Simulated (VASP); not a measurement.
# Ti3SnC2 (P6_3/mmc) in VASP: relaxation of cell and atoms with r2SCAN

Aim: the relaxation of cell and atoms of Ti3SnC2 with r2SCAN.

All numbers are computed with VASP 6.6.1; they aren't measurements. Logs are shortened: lines on timing, memory, paths and dates and some standing lists are left out, and cuts for length are marked.

## (1) The cell of the first run

It takes space group P6_3/mmc (No. 194, hexagonal). The conventional cell has a = 3.140 Å, b = 3.140 Å, c = 18.683 Å, α = 90.00°, β = 90.00°, γ = 120.00°. Within 3.0 Å of Ti (site symmetry -3m) lie 6 C at 2.22 Å and 6 Ti at 2.95 Å. Within 2.8 Å of Ti (site symmetry 3m) lie 3 C at 2.10 Å. Within 3.9 Å of Sn (site symmetry -6m2) lie 6 Ti at 2.96 Å and 6 Sn at 3.14 Å and 6 C at 3.85 Å. Within 2.8 Å of C (site symmetry 3m) lie 6 Ti at 2.10 to 2.22 Å.

## (2) Relaxation of cell and atoms, r2SCAN

POSCAR reads:

```
Ti3SnC2
1.0
    3.1397498262      0.0000000000      0.0000000000
   -1.5698749131      2.7191031110      0.0000000000
    0.0000000000      0.0000000000     18.6831053301
Ti Sn C
6 2 4
Direct
    0.0000000000      0.0000000000      0.0000000000
    0.3333333300      0.6666666700      0.1247978300
    0.3333333300      0.6666666700      0.3752021700
    0.0000000000      0.0000000000      0.5000000000
    0.6666666700      0.3333333300      0.6247978300
    0.6666666700      0.3333333300      0.8752021700
    0.0000000000      0.0000000000      0.2500000000
    0.0000000000      0.0000000000      0.7500000000
    0.3333333300      0.6666666700      0.9315614000
    0.6666666700      0.3333333300      0.0684386000
    0.6666666700      0.3333333300      0.4315614000
    0.3333333300      0.6666666700      0.5684386000
```

INCAR.step1 reads:

```
SYSTEM = Ti3SnC2
PREC = Accurate ; ENCUT = 600
ISMEAR = 0 ; SIGMA = 0.1
LREAL = .FALSE. ; LASPH = .TRUE.
NELM = 80 ; GGA = PE
ALGO = Normal ; EDIFF = 1E-4
LWAVE = .TRUE. ; LCHARG = .FALSE.
KPAR = 4
```

INCAR.step2 reads:

```
SYSTEM = Ti3SnC2
PREC = Accurate ; ENCUT = 600
EDIFF = 1E-7 ; ISMEAR = 0
SIGMA = 0.1 ; LREAL = .FALSE.
LASPH = .TRUE. ; NELM = 80
ALGO = Normal ; ISIF = 3
LWAVE = .FALSE. ; LCHARG = .FALSE.
METAGGA = R2SCAN ; LMIXTAU = .TRUE.
IBRION = 2 ; NSW = 100
EDIFFG = -0.01 ; ISTART = 1
KPAR = 4
```

KPOINTS reads:

```
regular mesh
0
G
  12 12 2
  0 0 0
```

Potentials or basis: VASP PAW PBE potentials, release 64 (Ti_sv, Sn_d, C).

Launch:

```console
cat potpaw_PBE.64/Ti_sv/POTCAR potpaw_PBE.64/Sn_d/POTCAR potpaw_PBE.64/C/POTCAR > POTCAR
cp INCAR.step1 INCAR
mpirun -np 4 vasp_std > vasp.out
cp INCAR.step2 INCAR
mpirun -np 4 vasp_std > vasp.out
```

OUTCAR:

```text
SYSTEM = Ti3SnC2
   PREC = Accurate
   ENCUT = 600
   EDIFF = 1E-7
   ISMEAR = 0
   LREAL = .FALSE.
   LASPH = .TRUE.
   NELM = 80
   ISIF = 3
   METAGGA = R2SCAN
   IBRION = 2
   NSW = 100
   EDIFFG = -0.01
   ISTART = 1

 ion  position               nearest neighbor table
   1  0.000  0.000  0.000-   9 2.22  10 2.22   9 2.22  10 2.22  10 2.22   9 2.22
   2  0.333  0.667  0.125-  10 2.10  10 2.10  10 2.10   7 2.96   7 2.96   7 2.96
   3  0.333  0.667  0.375-  11 2.10  11 2.10  11 2.10   7 2.96   7 2.96   7 2.96
   4  0.000  0.000  0.500-  11 2.22  12 2.22  12 2.22  11 2.22  11 2.22  12 2.22
   5  0.667  0.333  0.625-  12 2.10  12 2.10  12 2.10   8 2.96   8 2.96   8 2.96
   6  0.667  0.333  0.875-   9 2.10   9 2.10   9 2.10   8 2.96   8 2.96   8 2.96
   7  0.000  0.000  0.250-   2 2.96   3 2.96   2 2.96   3 2.96   2 2.96   3 2.96
   8  0.000  0.000  0.750-   5 2.96   6 2.96   5 2.96   6 2.96   5 2.96   6 2.96
   9  0.333  0.667  0.932-   6 2.10   6 2.10   6 2.10   1 2.22   1 2.22   1 2.22
  10  0.667  0.333  0.068-   2 2.10   2 2.10   2 2.10   1 2.22   1 2.22   1 2.22
  11  0.667  0.333  0.432-   3 2.10   3 2.10   3 2.10   4 2.22   4 2.22   4 2.22
  12  0.333  0.667  0.568-   5 2.10   5 2.10   5 2.10   4 2.22   4 2.22   4 2.22

  LATTYP: Found a hexagonal cell.
 ALAT       =     3.1397498262
 C/A-ratio  =     5.9505076405

  Lattice vectors:

 A1 = (   3.1397498262,   0.0000000000,   0.0000000000)
 A2 = (  -1.5698749131,   2.7191031110,   0.0000000000)
 A3 = (   0.0000000000,   0.0000000000,  18.6831053301)

Analysis of symmetry for initial positions (statically):
=====================================================================
 Subroutine PRICEL returns:
 Original cell was already a primitive cell.

 Routine SETGRP: Setting up the symmetry group for a
 hexagonal supercell.

 Subroutine GETGRP returns: Found 24 space group operations
 (whereof 12 operations were pure point group operations)
 out of a pool of 24 trial point group operations.

The static configuration has the point symmetry D_3d.
 The point group associated with its full space group is D_6h.

Analysis of symmetry for dynamics (positions and initial velocities):
=====================================================================
 Subroutine PRICEL returns:
 Original cell was already a primitive cell.

 Routine SETGRP: Setting up the symmetry group for a
 hexagonal supercell.

 Subroutine GETGRP returns: Found 24 space group operations
 (whereof 12 operations were pure point group operations)
 out of a pool of 24 trial point group operations.

The dynamic configuration has the point symmetry D_3d.
 The point group associated with its full space group is D_6h.

 Subroutine INISYM returns: Found 24 space group operations
 (whereof 12 operations are pure point group operations),
 and found     1 'primitive' translations

----------------------------------------------------------------------------------------

                                     Primitive cell

  volume of cell :     159.5033

  direct lattice vectors                    reciprocal lattice vectors
     3.139749826  0.000000000  0.000000000     0.318496713  0.183884163  0.000000000
    -1.569874913  2.719103111  0.000000000     0.000000000  0.367768326  0.000000000
     0.000000000  0.000000000 18.683105330     0.000000000  0.000000000  0.053524293

  length of vectors
     3.139749826  3.139749826 18.683105330     0.367768326  0.367768326  0.053524293

  position of ions in fractional coordinates (direct lattice)
     0.000000000  0.000000000  0.000000000
     0.333333330  0.666666670  0.124797830
[... 140 lines left out ...]

 Free energy of the ion-electron system (eV)
  ---------------------------------------------------
  ext. energy  EPLUGINS =         0.00000000
  ---------------------------------------------------
  free energy    TOTEN  =      -177.73225536 eV

  energy without entropy =     -177.71145049  energy(sigma->0) =     -177.72185292

 E-fermi :  10.0042     XC(G=0): -13.0276

 val. band max:       10.0038063790   @ k =   0.3333   0.3333   0.0000
 cond. band min:      10.0442650561   @ k =   0.2500   0.1667   0.5000
 fundamental gap:      0.0404586771
 Fermi energy:        10.0041532922

 k-point     1 :       0.0000    0.0000    0.0000
  band No.  band energies     occupation
      1     -49.4336      2.00000
      2     -49.4335      2.00000
      3     -49.4189      2.00000
      4     -49.4188      2.00000
      5     -49.3101      2.00000
      6     -49.3101      2.00000
[... 1717 lines left out ...]
     68      12.0679      0.00000
     69      12.2318      0.00000

 [... further k-points ...]

------------------------ aborting loop because EDIFF is reached ----------------------------------------

  FORCE on cell =-STRESS in cart. coord.  units (eV):
  Direction    XX          YY          ZZ          XY          YZ          ZX
  --------------------------------------------------------------------------------------
  -------------------------------------------------------------------------------------
  Total        0.1518530      0.1518530     -0.0606930      0.0000000     -0.0000000      0.0000000
  in kB        1.5253308      1.5253308     -0.6096488      0.0000000     -0.0000000      0.0000000
  external PRESSURE =       0.8136710 kB  Pullay stress =       0.0000000 kB

 VOLUME and BASIS-vectors are now :
 -----------------------------------------------------------------------------
  energy-cutoff  :      600.00
  volume of cell :      159.50
      direct lattice vectors                 reciprocal lattice vectors
     3.139749826  0.000000000  0.000000000     0.318496713  0.183884163  0.000000000
    -1.569874913  2.719103111  0.000000000     0.000000000  0.367768326  0.000000000
     0.000000000  0.000000000 18.683105330     0.000000000  0.000000000  0.053524293

 POSITION                                       TOTAL-FORCE (eV/Angst)
 -----------------------------------------------------------------------------------
      0.00000      0.00000      0.00000         0.000000     -0.000000      0.000000
     -0.00000      1.81274      2.33161         0.000000      0.000000     -0.025296
     -0.00000      1.81274      7.00994        -0.000000      0.000000      0.025296
      0.00000      0.00000      9.34155         0.000000     -0.000000      0.000000
      1.56987      0.90637     11.67316         0.000000     -0.000000     -0.025296
      1.56987      0.90637     16.35149         0.000000     -0.000000      0.025296
      0.00000      0.00000      4.67078         0.000000     -0.000000      0.000000
      0.00000      0.00000     14.01233         0.000000     -0.000000      0.000000
     -0.00000      1.81274     17.40446         0.000000     -0.000000     -0.021068
      1.56987      0.90637      1.27865        -0.000000      0.000000      0.021068
      1.56987      0.90637      8.06291        -0.000000      0.000000     -0.021068
     -0.00000      1.81274     10.62020         0.000000     -0.000000      0.021068
 -----------------------------------------------------------------------------------
    total drift:                                0.000000      0.000000      0.000000

  FREE ENERGIE OF THE ION-ELECTRON SYSTEM (eV)
  ---------------------------------------------------
  free  energy   TOTEN  =      -177.7322553569 eV

  energy  without entropy=     -177.7114504865  energy(sigma->0) =     -177.72185292

--------------------------------------- Ionic step        2  -------------------------------------------

 number of electron     116.0000012 magnetization

 Free energy of the ion-electron system (eV)
  ---------------------------------------------------
  ext. energy  EPLUGINS =         0.00000000
  ---------------------------------------------------
  free energy    TOTEN  =      -177.73244015 eV

  energy without entropy =     -177.71181430  energy(sigma->0) =     -177.72212722

 E-fermi :   9.9937     XC(G=0): -13.0218

 val. band max:        9.9906163479   @ k =   0.3333   0.1667   0.5000
 cond. band min:       9.9961248953   @ k =   0.3333   0.3333   0.5000
 fundamental gap:      0.0055085475
 Fermi energy:         9.9936968681

 k-point     1 :       0.0000    0.0000    0.0000
  band No.  band energies     occupation
      1     -49.4480      2.00000
      2     -49.4479      2.00000
      3     -49.4331      2.00000
      4     -49.4330      2.00000
      5     -49.3253      2.00000
      6     -49.3253      2.00000
[... 1717 lines left out ...]
     68      12.0528      0.00000
     69      12.2163      0.00000

 [... further k-points ...]

------------------------ aborting loop because EDIFF is reached ----------------------------------------

  FORCE on cell =-STRESS in cart. coord.  units (eV):
  Direction    XX          YY          ZZ          XY          YZ          ZX
  --------------------------------------------------------------------------------------
  -------------------------------------------------------------------------------------
  Total       -0.0495944     -0.0495944     -0.0218509      0.0000000      0.0000000     -0.0000000
  in kB       -0.4976788     -0.4976788     -0.2192729      0.0000000      0.0000000     -0.0000000
  external PRESSURE =      -0.4048768 kB  Pullay stress =       0.0000000 kB

 VOLUME and BASIS-vectors are now :
 -----------------------------------------------------------------------------
  energy-cutoff  :      600.00
  volume of cell :      159.66
      direct lattice vectors                 reciprocal lattice vectors
     3.141666588  0.000000000  0.000000000     0.318302395  0.183771974  0.000000000
    -1.570833294  2.720763076 -0.000000000     0.000000000  0.367543947  0.000000000
     0.000000000 -0.000000000 18.678546662     0.000000000  0.000000000  0.053537356

 POSITION                                       TOTAL-FORCE (eV/Angst)
 -----------------------------------------------------------------------------------
     -1.57083      2.72076      0.00000         0.000000     -0.000000      0.000000
     -0.00000      1.81384      2.32982        -0.000000      0.000000     -0.002062
     -0.00000      1.81384      7.00945        -0.000000      0.000000      0.002062
     -1.57083      2.72076      9.33927         0.000000     -0.000000      0.000000
      1.57083      0.90692     11.66910        -0.000000     -0.000000     -0.002062
      1.57083      0.90692     16.34872         0.000000     -0.000000      0.002062
     -1.57083      2.72076      4.66964         0.000000     -0.000000      0.000000
     -1.57083      2.72076     14.00891        -0.000000     -0.000000      0.000000
     -0.00000      1.81384     17.39920         0.000000     -0.000000      0.001889
      1.57083      0.90692      1.27935         0.000000      0.000000     -0.001889
      1.57083      0.90692      8.05992        -0.000000     -0.000000      0.001889
     -0.00000      1.81384     10.61862         0.000000      0.000000     -0.001889
 -----------------------------------------------------------------------------------
    total drift:                               -0.000000      0.000000      0.000000

  FREE ENERGIE OF THE ION-ELECTRON SYSTEM (eV)
  ---------------------------------------------------
  free  energy   TOTEN  =      -177.7324401453 eV

  energy  without entropy=     -177.7118143009  energy(sigma->0) =     -177.72212722

 reached required accuracy - stopping structural energy minimisation
```

Run time: 35 min. Hardware: 4 MPI ranks of Intel Xeon Platinum 8488C (Sapphire Rapids), shared host; peak memory 0.66 GiB.

Results:

| Quantity | Value |
| --- | --- |
| Free energy | -177.7324 eV |
| Relaxed volume | 13.30 Å³/atom |
| Relaxed cell | a = 3.142 Å, b = 3.142 Å, c = 18.679 Å, α = 90.00°, β = 90.00°, γ = 120.00° |
| Space group after relaxing (to 0.1 Å) | P6_3/mmc (No. 194) |
| Energy gained by relaxing | 0.0 meV/atom |
| Ionic steps | 2 |
| Pressure after relaxing | 0.0 GPa |
| Band gap on the k mesh | zero (bands 58 and 59 overlap by 1.01 eV) |

Forces in eV/Å, atoms in the order of the input:
```
Ti   0.000  0.000  0.000
Ti   0.000  0.000 -0.002
Ti   0.000  0.000  0.002
Ti   0.000  0.000  0.000
Ti   0.000  0.000 -0.002
Ti   0.000  0.000  0.002
Sn   0.000  0.000  0.000
Sn   0.000  0.000  0.000
C    0.000  0.000  0.002
C    0.000  0.000 -0.002
C    0.000  0.000  0.002
C    0.000  0.000 -0.002
```

The path:
| step | energy change (eV) | largest force (eV/Å) | pressure (GPa) | volume (Å³) |
| --- | --- | --- | --- | --- |
| 1 | 0.0000 | 0.0253 | 0.08 | 159.50 |
| 2 | -0.0002 | 0.0021 | -0.04 | 159.66 |

Final structure:
```
Ti Sn C
1.0
     3.14167    0.00000    0.00000
    -1.57083    2.72076    0.00000
     0.00000    0.00000   18.67855
Ti Sn C
6 2 4
Direct
  0.00000 0.00000 0.00000
  0.33333 0.66667 0.12473
  0.33333 0.66667 0.37527
  0.00000 0.00000 0.50000
  0.66667 0.33333 0.62473
  0.66667 0.33333 0.87527
  0.00000 0.00000 0.25000
  0.00000 0.00000 0.75000
  0.33333 0.66667 0.93151
  0.66667 0.33333 0.06849
  0.66667 0.33333 0.43151
  0.33333 0.66667 0.56849
```

Levels at points of the mesh, in eV from the Fermi level:
```
           k point  band 54  band 55  band 56  band 57  band 58  band 59  band 60  band 61  band 62  band 63
(0.00, 0.00, 0.00)    -2.09     0.37     0.37     0.37     0.37     0.60     0.67     1.31     1.31     1.38
(0.50, 0.00, 0.00)    -2.31    -2.27    -2.23    -1.73    -1.72     1.10     1.34     1.59     1.63     2.12
(0.00, 0.00, 0.50)    -2.14     0.37     0.37     0.37     0.37     0.64     0.64     1.34     1.34     1.34
(0.50, 0.00, 0.50)    -2.31    -2.25    -2.25    -1.72    -1.72     1.18     1.18     1.75     1.75     1.91
```

Caveat: the PAW data sets were made with another functional, which shifts forces and pressure a little; spin-orbit coupling is left out, which moves the levels of the heavy elements.
